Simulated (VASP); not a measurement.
# YSb (Fm-3m) in VASP: a series of runs

The runs below take YSb through single point, relaxation of cell and atoms, with PBE.

All numbers are computed with VASP 6.6.1; they aren't measurements. Logs are shortened: lines on timing, memory, paths and dates and some standing lists are left out, and cuts for length are marked.

## 1. Starting point

Symmetry: Fm-3m, No. 225, cubic system. The conventional cell has a = 6.204 Å, b = 6.204 Å, c = 6.204 Å, α = 90.00°, β = 90.00°, γ = 90.00°. Around Y (site symmetry m-3m) lie 6 Sb at 3.10 Å. Sb (site symmetry m-3m) is surrounded by 6 Y at 3.10 Å.

The cell is a database's computed one.

## 2. Single point, PBE

The input, INCAR:

```
SYSTEM = YSb
  PREC = Accurate
  ENCUT = 520
  EDIFF = 1E-7
  ISMEAR = 0
  SIGMA = 0.1
  LREAL = .False.
  LASPH = .True.
  NELM = 80
  ALGO = Fast
  ISIF = 2
  LWAVE = .False.
  LCHARG = .True.
  GGA = PE
  LELF = .True.
  LVHAR = .True.
  NBANDS = 15
```

The input, KPOINTS:

```
Automatic mesh
0
Gamma
  16 16 16
  0 0 0
```

The input, POSCAR:

```
YSb
1.0
    0.0000000000      3.1022179127      3.1022179127
    3.1022179127      0.0000000000      3.1022179127
    3.1022179127      3.1022179127      0.0000000000
Y Sb
1 1
Direct
    0.5000000000      0.5000000000      0.5000000000
    0.0000000000      0.0000000000      0.0000000000
```

Potentials or basis: VASP PAW PBE potentials, release 64 (Y_sv, Sb).

Started as:

```
cat potpaw_PBE.64/Y_sv/POTCAR potpaw_PBE.64/Sb/POTCAR > POTCAR
mpirun -np 1 vasp_std > vasp.out
```

OUTCAR:

```text
SYSTEM = YSb
   PREC = Accurate
   ENCUT = 520
   EDIFF = 1E-7
   ISMEAR = 0
   LREAL = .False.
   LASPH = .True.
   NELM = 80
   ISIF = 2
   GGA = PE

 ion  position               nearest neighbor table
   1  0.500  0.500  0.500-   2 3.10   2 3.10   2 3.10   2 3.10   2 3.10   2 3.10
   2  0.000  0.000  0.000-   1 3.10   1 3.10   1 3.10   1 3.10   1 3.10   1 3.10

  LATTYP: Found a face centered cubic cell.
 ALAT       =     6.2044358254

  Lattice vectors:

 A1 = (   0.0000000000,   3.1022179127,   3.1022179127)
 A2 = (   3.1022179127,   0.0000000000,   3.1022179127)
 A3 = (   3.1022179127,   3.1022179127,   0.0000000000)

Analysis of symmetry for initial positions (statically):
=====================================================================
 Subroutine PRICEL returns:
 Original cell was already a primitive cell.

 Routine SETGRP: Setting up the symmetry group for a
 face centered cubic supercell.

 Subroutine GETGRP returns: Found 48 space group operations
 (whereof 48 operations were pure point group operations)
 out of a pool of 48 trial point group operations.

The static configuration has the point symmetry O_h .

Analysis of symmetry for dynamics (positions and initial velocities):
=====================================================================
 Subroutine PRICEL returns:
 Original cell was already a primitive cell.

 Routine SETGRP: Setting up the symmetry group for a
 face centered cubic supercell.

 Subroutine GETGRP returns: Found 48 space group operations
 (whereof 48 operations were pure point group operations)
 out of a pool of 48 trial point group operations.

The dynamic configuration has the point symmetry O_h .

 Subroutine INISYM returns: Found 48 space group operations
 (whereof 48 operations are pure point group operations),
 and found     1 'primitive' translations

----------------------------------------------------------------------------------------

                                     Primitive cell

  volume of cell :      59.7100

  direct lattice vectors                    reciprocal lattice vectors
     0.000000000  3.102217913  3.102217913    -0.161175009  0.161175009  0.161175009
     3.102217913  0.000000000  3.102217913     0.161175009 -0.161175009  0.161175009
     3.102217913  3.102217913  0.000000000     0.161175009  0.161175009 -0.161175009

  length of vectors
     4.387198646  4.387198646  4.387198646     0.279163304  0.279163304  0.279163304

  position of ions in fractional coordinates (direct lattice)
     0.500000000  0.500000000  0.500000000
     0.000000000  0.000000000  0.000000000

  ion indices of the primitive-cell ions
   primitive index   ion index
                 1           1
                 2           2

----------------------------------------------------------------------------------------

 KPOINTS: Automatic mesh

Automatic generation of k-mesh.
 Grid dimensions read from file:
 generate k-points for:   16   16   16

 Generating k-lattice:

  Cartesian coordinates                     Fractional coordinates (reciprocal lattice)
    -0.010073438  0.010073438  0.010073438     0.062500000  0.000000000  0.000000000
     0.010073438 -0.010073438  0.010073438     0.000000000  0.062500000  0.000000000
     0.010073438  0.010073438 -0.010073438     0.000000000  0.000000000  0.062500000

  Length of vectors
     0.017447707  0.017447707  0.017447707

  Shift w.r.t. Gamma in fractional coordinates (k-lattice)
     0.000000000  0.000000000  0.000000000

 Subroutine IBZKPT returns following result:
 ===========================================

 Found    145 irreducible k-points:

 Following reciprocal coordinates:
            Coordinates               Weight
  0.000000  0.000000  0.000000      1.000000
  0.062500  0.000000  0.000000      8.000000
  0.125000  0.000000  0.000000      8.000000
  0.187500  0.000000  0.000000      8.000000
  0.250000  0.000000  0.000000      8.000000
  0.312500  0.000000  0.000000      8.000000
[... 16 lines left out ...]
 -0.125000  0.062500  0.000000     24.000000
 -0.062500  0.062500  0.000000     12.000000
 [... further k-points ...]
   k-points           NKPTS =    145   k-points in BZ     NKDIM =    145   number of bands    NBANDS=     15
   number of dos      NEDOS =    301   number of ions     NIONS =      2
   total plane-waves  NPLWV =  46656
   dimension x,y,z NGX =    36 NGY =   36 NGZ =   36
   dimension x,y,z NGXF=    72 NGYF=   72 NGZF=   72
   ions per type =               1   1
   NGX,Y,Z   is equivalent  to a cutoff of  13.64, 13.64, 13.64 a.u.
   NGXF,Y,Z  is equivalent  to a cutoff of  27.28, 27.28, 27.28 a.u.
 SYSTEM =  YSb
   PREC   = accura    normal or accurate (medium, high low for compatibility)
   ISTART =      0    job   : 0-new  1-cont  2-samecut
   ICHARG =      2    charge: 1-file 2-atom 10-const
   ISPIN  =      1    spin polarized calculation?
   LNONCOLLINEAR =      F non collinear calculations
   LSORBIT =      F    spin-orbit coupling
   LASPH  =      T    aspherical Exc in radial PAW
   ENCUT  =  520.0 eV  38.22 Ry    6.18 a.u.   8.16  8.16  8.16*2*pi/ulx,y,z
   NELM   =     80;   NELMIN=  2; NELMDL= -5     # of ELM steps
   EDIFF  = 0.1E-06   stopping-criterion for ELM
   LREAL  =      F    real-space projection
   EDIFFG = 0.1E-05   stopping-criterion for IOM
   NSW    =      0    number of steps for IOM
   IBRION =     -1    ionic relax: 0-MD 1-quasi-New 2-CG
   NFREE  =      0    steps in history (QN), initial steepest desc. (CG)
   ISIF   =      2    stress and relaxation
   ISYM   =      2    0-nonsym 1-usesym 2-fastsym
   POTIM  = 0.5000    time-step for ionic-motion
   TEBEG  =    0.0;   TEEND  =   0.0 temperature during run
   PSTRESS=    0.0 pullay stress
   NELECT =      16.0000    total number of electrons
   NUPDOWN=      -1.0000    fix difference up-down
   EMIN   =  10.00;   EMAX   =-10.00  energy-range for DOS
   EFERMI =   0.00;   METHOD = LEGACY
   ISMEAR =     0;   SIGMA  =   0.10  broadening in eV -4-tet -1-fermi 0-gaus
   EFERMI_NEDOS =   21; number of points for ismear=-14 and -15
   IALGO  =     68    algorithm
   IMIX   =      4    mixing-type and parameters
     AMIX     =   0.40;   BMIX     =  1.00
     AMIX_MAG =   1.60;   BMIX_MAG =  1.00
  volume/ion in A,a.u.               =      29.85       201.47
  Fermi-wavevector in a.u.,A,eV,Ry     =   1.055438  1.994488 15.156187  1.113948
  Thomas-Fermi vector in A             =   2.190636
   LORBIT       =      0    0 simple, 1 ext, 2 COOP (PROOUT), +10 PAW based schemes
   GGA     = PE    functional components
   LHFCALC =     F    Hartree Fock is set to
   AEXX    =    0.0000 exact exchange contribution
   IVDW    =     0    specifies the selected vdW correction
   LEPSILON=     F    determine dielectric tensor
   LRPA    =     F    only Hartree local field effects (RPA)
 non-spin polarized calculation
 RMM-DIIS sequential band-by-band and
 Gauss-broadening in eV      SIGMA  =   0.10
  energy-cutoff  :      520.00
  volume of cell :       59.71
 maximum number of plane-waves:      1639
 NGX is ok and might be reduce to    36
   NGX = 17   NGY = 17   NGZ = 17

 number of electron      15.9999999 magnetization

 Free energy of the ion-electron system (eV)
  ---------------------------------------------------
  ext. energy  EPLUGINS =         0.00000000
  ---------------------------------------------------
  free energy    TOTEN  =       -12.91679843 eV

  energy without entropy =      -12.91516207  energy(sigma->0) =      -12.91598025

 E-fermi :   5.1008     XC(G=0):  -9.6372

 val. band max:        5.0600661793   @ k =  -0.0625   0.0625   0.0000
 cond. band min:       5.1026824734   @ k =   0.1250   0.0625   0.0000
 fundamental gap:      0.0426162941
 Fermi energy:         5.1007557373

 k-point     1 :       0.0000    0.0000    0.0000
  band No.  band energies     occupation
      1     -37.8581      2.00000
      2     -17.8136      2.00000
      3     -17.8136      2.00000
      4     -17.8136      2.00000
      5      -4.7390      2.00000
      6       5.7986      0.00000
      7       5.7986      0.00000
      8       5.7986      0.00000
      9       6.1683      0.00000
     10       6.1683      0.00000
     11       6.1683      0.00000
     12       6.7462      0.00000
     13       6.7462      0.00000
     14       8.9521      0.00000
     15      11.6135      0.00000

 k-point     2 :       0.0625    0.0000    0.0000
  band No.  band energies     occupation
      1     -37.8579      2.00000
      2     -17.8173      2.00000
      3     -17.8138      2.00000
      4     -17.8138      2.00000
      5      -4.6983      2.00000
      6       5.2545      0.02973
      7       5.4415      0.00000
      8       5.4415      0.00000
      9       6.2707      0.00000
     10       6.2707      0.00000
     11       6.4452      0.00000
     12       7.1073      0.00000
     13       7.1073      0.00000
     14       9.2393      0.00000
     15      11.7364      0.00000

 k-point     3 :       0.1250    0.0000    0.0000
  band No.  band energies     occupation
      1     -37.8574      2.00000
      2     -17.8280      2.00000
      3     -17.8142      2.00000
      4     -17.8142      2.00000
      5      -4.5787      2.00000
      6       4.4303      2.00000
      7       4.9228      1.98815
      8       4.9228      1.98815
      9       6.4165      0.00000
     10       6.4165      0.00000
     11       6.6352      0.00000
     12       7.7948      0.00000
     13       7.7948      0.00000
     14       9.9230      0.00000
     15      12.0545      0.00000
[... 343 lines left out ...]
 k-point    23 :      -0.1250    0.0625    0.0000
  band No.  band energies     occupation
      1     -37.8570      2.00000
      2     -17.8339      2.00000
      3     -17.8180      2.00000
      4     -17.8130      2.00000
      5      -4.4900      2.00000
      6       3.9989      2.00000
      7       4.6020      2.00000
      8       4.7472      2.00000
      9       6.3744      0.00000
     10       6.6866      0.00000
     11       6.8681      0.00000
     12       7.6117      0.00000
     13       8.4729      0.00000
     14      10.3942      0.00000
     15      12.2608      0.00000

 k-point    24 :      -0.0625    0.0625    0.0000
  band No.  band energies     occupation
      1     -37.8576      2.00000
      2     -17.8223      2.00000
      3     -17.8160      2.00000
      4     -17.8132      2.00000
      5      -4.6318      2.00000
      6       4.7340      2.00000
      7       5.0601      1.43500
      8       5.1760      0.28741
      9       6.2440      0.00000
     10       6.5286      0.00000
     11       6.7059      0.00000
     12       7.1067      0.00000
     13       7.7271      0.00000
     14       9.6782      0.00000
     15      11.9270      0.00000

 [... further k-points ...]

------------------------ aborting loop because EDIFF is reached ----------------------------------------

  FORCE on cell =-STRESS in cart. coord.  units (eV):
  Direction    XX          YY          ZZ          XY          YZ          ZX
  --------------------------------------------------------------------------------------
  -------------------------------------------------------------------------------------
  Total        0.0054567      0.0054567      0.0054567     -0.0000000      0.0000000     -0.0000000
  in kB        0.1464180      0.1464180      0.1464180     -0.0000000      0.0000000     -0.0000000
  external PRESSURE =       0.1464180 kB  Pullay stress =       0.0000000 kB

 VOLUME and BASIS-vectors are now :
 -----------------------------------------------------------------------------
  energy-cutoff  :      520.00
  volume of cell :       59.71
      direct lattice vectors                 reciprocal lattice vectors
     0.000000000  3.102217913  3.102217913    -0.161175009  0.161175009  0.161175009
     3.102217913  0.000000000  3.102217913     0.161175009 -0.161175009  0.161175009
     3.102217913  3.102217913  0.000000000     0.161175009  0.161175009 -0.161175009

 POSITION                                       TOTAL-FORCE (eV/Angst)
 -----------------------------------------------------------------------------------
      3.10222      3.10222      3.10222         0.000000      0.000000      0.000000
      0.00000      0.00000      0.00000        -0.000000     -0.000000     -0.000000
 -----------------------------------------------------------------------------------
    total drift:                                0.000000      0.000000      0.000000

  FREE ENERGIE OF THE ION-ELECTRON SYSTEM (eV)
  ---------------------------------------------------
  free  energy   TOTEN  =       -12.9167984339 eV

  energy  without entropy=      -12.9151620683  energy(sigma->0) =      -12.91598025
```

It took 3.3 min on 1 thread of AMD EPYC 9R14 (Zen 4), shared host; peak memory 0.31 GiB.

Results:

```
Free energy            : -12.9168 eV
Pressure               : 0.0 GPa
Band gap on the k mesh : none (metal or under the smearing width)
```

Levels at points of the mesh, in eV from the Fermi level:
| k point | band 5 | band 6 | band 7 | band 8 | band 9 | band 10 | band 11 | band 12 |
| --- | --- | --- | --- | --- | --- | --- | --- | --- |
| (0.00, 0.00, 0.00) | -9.84 | 0.70 | 0.70 | 0.70 | 1.07 | 1.07 | 1.07 | 1.65 |
| (0.50, 0.00, 0.00) | -8.40 | -4.19 | -1.79 | -1.79 | 2.84 | 2.84 | 3.09 | 3.32 |
| (0.50, 0.50, 0.00) | -8.69 | -2.91 | -0.77 | -0.77 | -0.45 | 2.46 | 2.82 | 3.49 |

## 3. Relaxation of cell and atoms, PBE

This run uses another cell than the first one, of 29.96 Å³/atom, 1.003 times its volume.

The input, INCAR:

```
  PREC = Accurate
  ENCUT = 600
  EDIFF = 1E-6
  ISMEAR = 0
  SIGMA = 0.1
  LREAL = False
  LASPH = True
  NELM = 80
  ALGO = Fast
  ISIF = 3
  LWAVE = False
  LCHARG = False
  GGA = PE
  IBRION = 2
  NSW = 100
  EDIFFG = -0.01
```

The input, KPOINTS:

```
Automatic mesh
0
Gamma
  16 16 16
```

The input, POSCAR:

```
YSb
1.0
    0.0000000000      3.1057887100      3.1057887100
    3.1057887100      0.0000000000      3.1057887100
    3.1057887100      3.1057887100      0.0000000000
Y Sb
1 1
Direct
    0.5000000000      0.5000000000      0.5000000000
    0.0000000000      0.0000000000      0.0000000000
```

Potentials or basis: VASP PAW PBE potentials, release 64 (Y_sv, Sb).

Started as:

```
cat potpaw_PBE.64/Y_sv/POTCAR potpaw_PBE.64/Sb/POTCAR > POTCAR
mpirun -np 1 vasp_std > vasp.out
```

Run time: 4.3 min. Hardware: 1 thread of AMD EPYC 9R14 (Zen 4), shared host; peak memory 0.33 GiB.

It converged, with:

```yaml
Free_energy: -12.9169 eV
Relaxed_volume: 29.86 Å³/atom
Relaxed_cell: a = 4.387 Å, b = 4.387 Å, c = 4.387 Å, α = 60.00°, β = 60.00°, γ = 60.00°
Space_group_after_relaxing_to_0.05_Å: Fm-3m (No. 225)
Energy_gained_by_relaxing: 0.1 meV/atom
Ionic_steps: 3
Pressure_after_relaxing: 0.0 GPa
Band_gap_on_the_k_mesh: none (metal or under the smearing width)
```

The path:
```tsv
step	energy change (eV)	largest force (eV/Å)	pressure (GPa)	volume (Å³)
1	0.0000	0.0000	-0.18	59.92
2	-0.0001	0.0000	0.22	59.63
3	-0.0001	0.0000	-0.02	59.72
```

Final structure:
```
Y Sb
1.0
     0.00000    3.10239    3.10239
     3.10239    0.00000    3.10239
     3.10239    3.10239    0.00000
Y Sb
1 1
Direct
  0.50000 0.50000 0.50000
  0.00000 0.00000 0.00000
```

Levels at points of the mesh, in eV from the Fermi level:
```
           k point  band 4  band 5  band 6  band 7  band 8  band 9  band 10  band 11  band 12
(0.00, 0.00, 0.00)  -22.91   -9.84    0.70    0.70    0.70    1.07     1.07     1.07     1.65
(0.50, 0.00, 0.00)  -22.92   -8.40   -4.19   -1.79   -1.79    2.84     2.84     3.09     3.32
(0.50, 0.50, 0.00)  -22.95   -8.69   -2.91   -0.77   -0.77   -0.45     2.46     2.82     3.49
```

## 4. Single point, PBE

This run uses another cell than the first one, of 29.96 Å³/atom, 1.003 times its volume.

The input, INCAR:

```
SYSTEM = YSb
PREC = Accurate ; ENCUT = 520
EDIFF = 1E-6 ; ISMEAR = 0
SIGMA = 0.1 ; LREAL = .False.
LASPH = .True. ; NELM = 60
ALGO = Fast ; ISIF = 2
LWAVE = .False. ; LCHARG = .False.
GGA = PE ; NBANDS = 15
```

The input, KPOINTS:

```
regular mesh
0
Gamma
  6 6 6
  0 0 0
```

POSCAR is that of step 3.

Potentials or basis: VASP PAW PBE potentials, release 64 (Y_sv, Sb).

Started as:

```
cat potpaw_PBE.64/Y_sv/POTCAR potpaw_PBE.64/Sb/POTCAR > POTCAR
mpirun -np 1 vasp_std > vasp.out
```

OUTCAR:

```text
SYSTEM = YSb
   PREC = Accurate
   ENCUT = 520
   EDIFF = 1E-6
   ISMEAR = 0
   LREAL = .False.
   LASPH = .True.
   NELM = 60
   ISIF = 2
   GGA = PE

 ion  position               nearest neighbor table
   1  0.500  0.500  0.500-   2 3.11   2 3.11   2 3.11   2 3.11   2 3.11   2 3.11
   2  0.000  0.000  0.000-   1 3.11   1 3.11   1 3.11   1 3.11   1 3.11   1 3.11

  LATTYP: Found a face centered cubic cell.
 ALAT       =     6.2115774200

  Lattice vectors:

 A1 = (   0.0000000000,   3.1057887100,   3.1057887100)
 A2 = (   3.1057887100,   0.0000000000,   3.1057887100)
[... 466 lines left out ...]

  FORCE on cell =-STRESS in cart. coord.  units (eV):
  Direction    XX          YY          ZZ          XY          YZ          ZX
  --------------------------------------------------------------------------------------
  -------------------------------------------------------------------------------------
  Total       -0.0333724     -0.0333724     -0.0333724      0.0000000      0.0000000     -0.0000000
  in kB       -0.8923846     -0.8923846     -0.8923846      0.0000000      0.0000000     -0.0000000
  external PRESSURE =      -0.8923846 kB  Pullay stress =       0.0000000 kB

 VOLUME and BASIS-vectors are now :
 -----------------------------------------------------------------------------
  energy-cutoff  :      520.00
  volume of cell :       59.92
      direct lattice vectors                 reciprocal lattice vectors
     0.000000000  3.105788710  3.105788710    -0.160989702  0.160989702  0.160989702
     3.105788710  0.000000000  3.105788710     0.160989702 -0.160989702  0.160989702
     3.105788710  3.105788710  0.000000000     0.160989702  0.160989702 -0.160989702

 POSITION                                       TOTAL-FORCE (eV/Angst)
 -----------------------------------------------------------------------------------
      3.10579      3.10579      3.10579         0.000000      0.000000      0.000000
      0.00000      0.00000      0.00000         0.000000     -0.000000     -0.000000
 -----------------------------------------------------------------------------------
    total drift:                                0.000000      0.000000      0.000000

  FREE ENERGIE OF THE ION-ELECTRON SYSTEM (eV)
  ---------------------------------------------------
  free  energy   TOTEN  =       -12.9115038362 eV

  energy  without entropy=      -12.9082643422  energy(sigma->0) =      -12.90988409
```

Run time: 26 s. Hardware: 1 thread of AMD EPYC 9R14 (Zen 4), shared host; peak memory 0.19 GiB.

What came out:

* Free energy: -12.9115 eV
* Pressure: -0.1 GPa
* Band gap on the k mesh: none (metal or under the smearing width)

Levels at points of the mesh, in eV from the Fermi level:
```tsv
k point	band 6	band 7	band 8	band 9	band 10	band 11
(0.00, 0.00, 0.00)	0.89	0.89	0.89	1.26	1.26	1.26
(0.50, 0.00, 0.00)	-3.99	-1.59	-1.59	3.02	3.02	3.27
(0.50, 0.50, 0.00)	-2.71	-0.57	-0.57	-0.25	2.64	3.00
```

## 5. Summary

```tsv
task	cell	k mesh	cutoff (eV)	gap on the mesh (eV)	pressure (GPa)
single point	Fm-3m, 29.85 Å³/atom	16 × 16 × 16	520	none	0.0
relaxation of cell and atoms	relaxed	16 × 16 × 16	600	none	0.0
single point	Fm-3m, 29.96 Å³/atom	6 × 6 × 6	520	none	-0.1
```

Alike in all rows: level PBE; potentials or basis VASP PAW PBE potentials, release 64 (Y_sv, Sb); no spin polarisation; smearing gaussian 0.1 eV.

Total energies depend on the potentials used, so only differences within one code and one set of settings carry meaning.
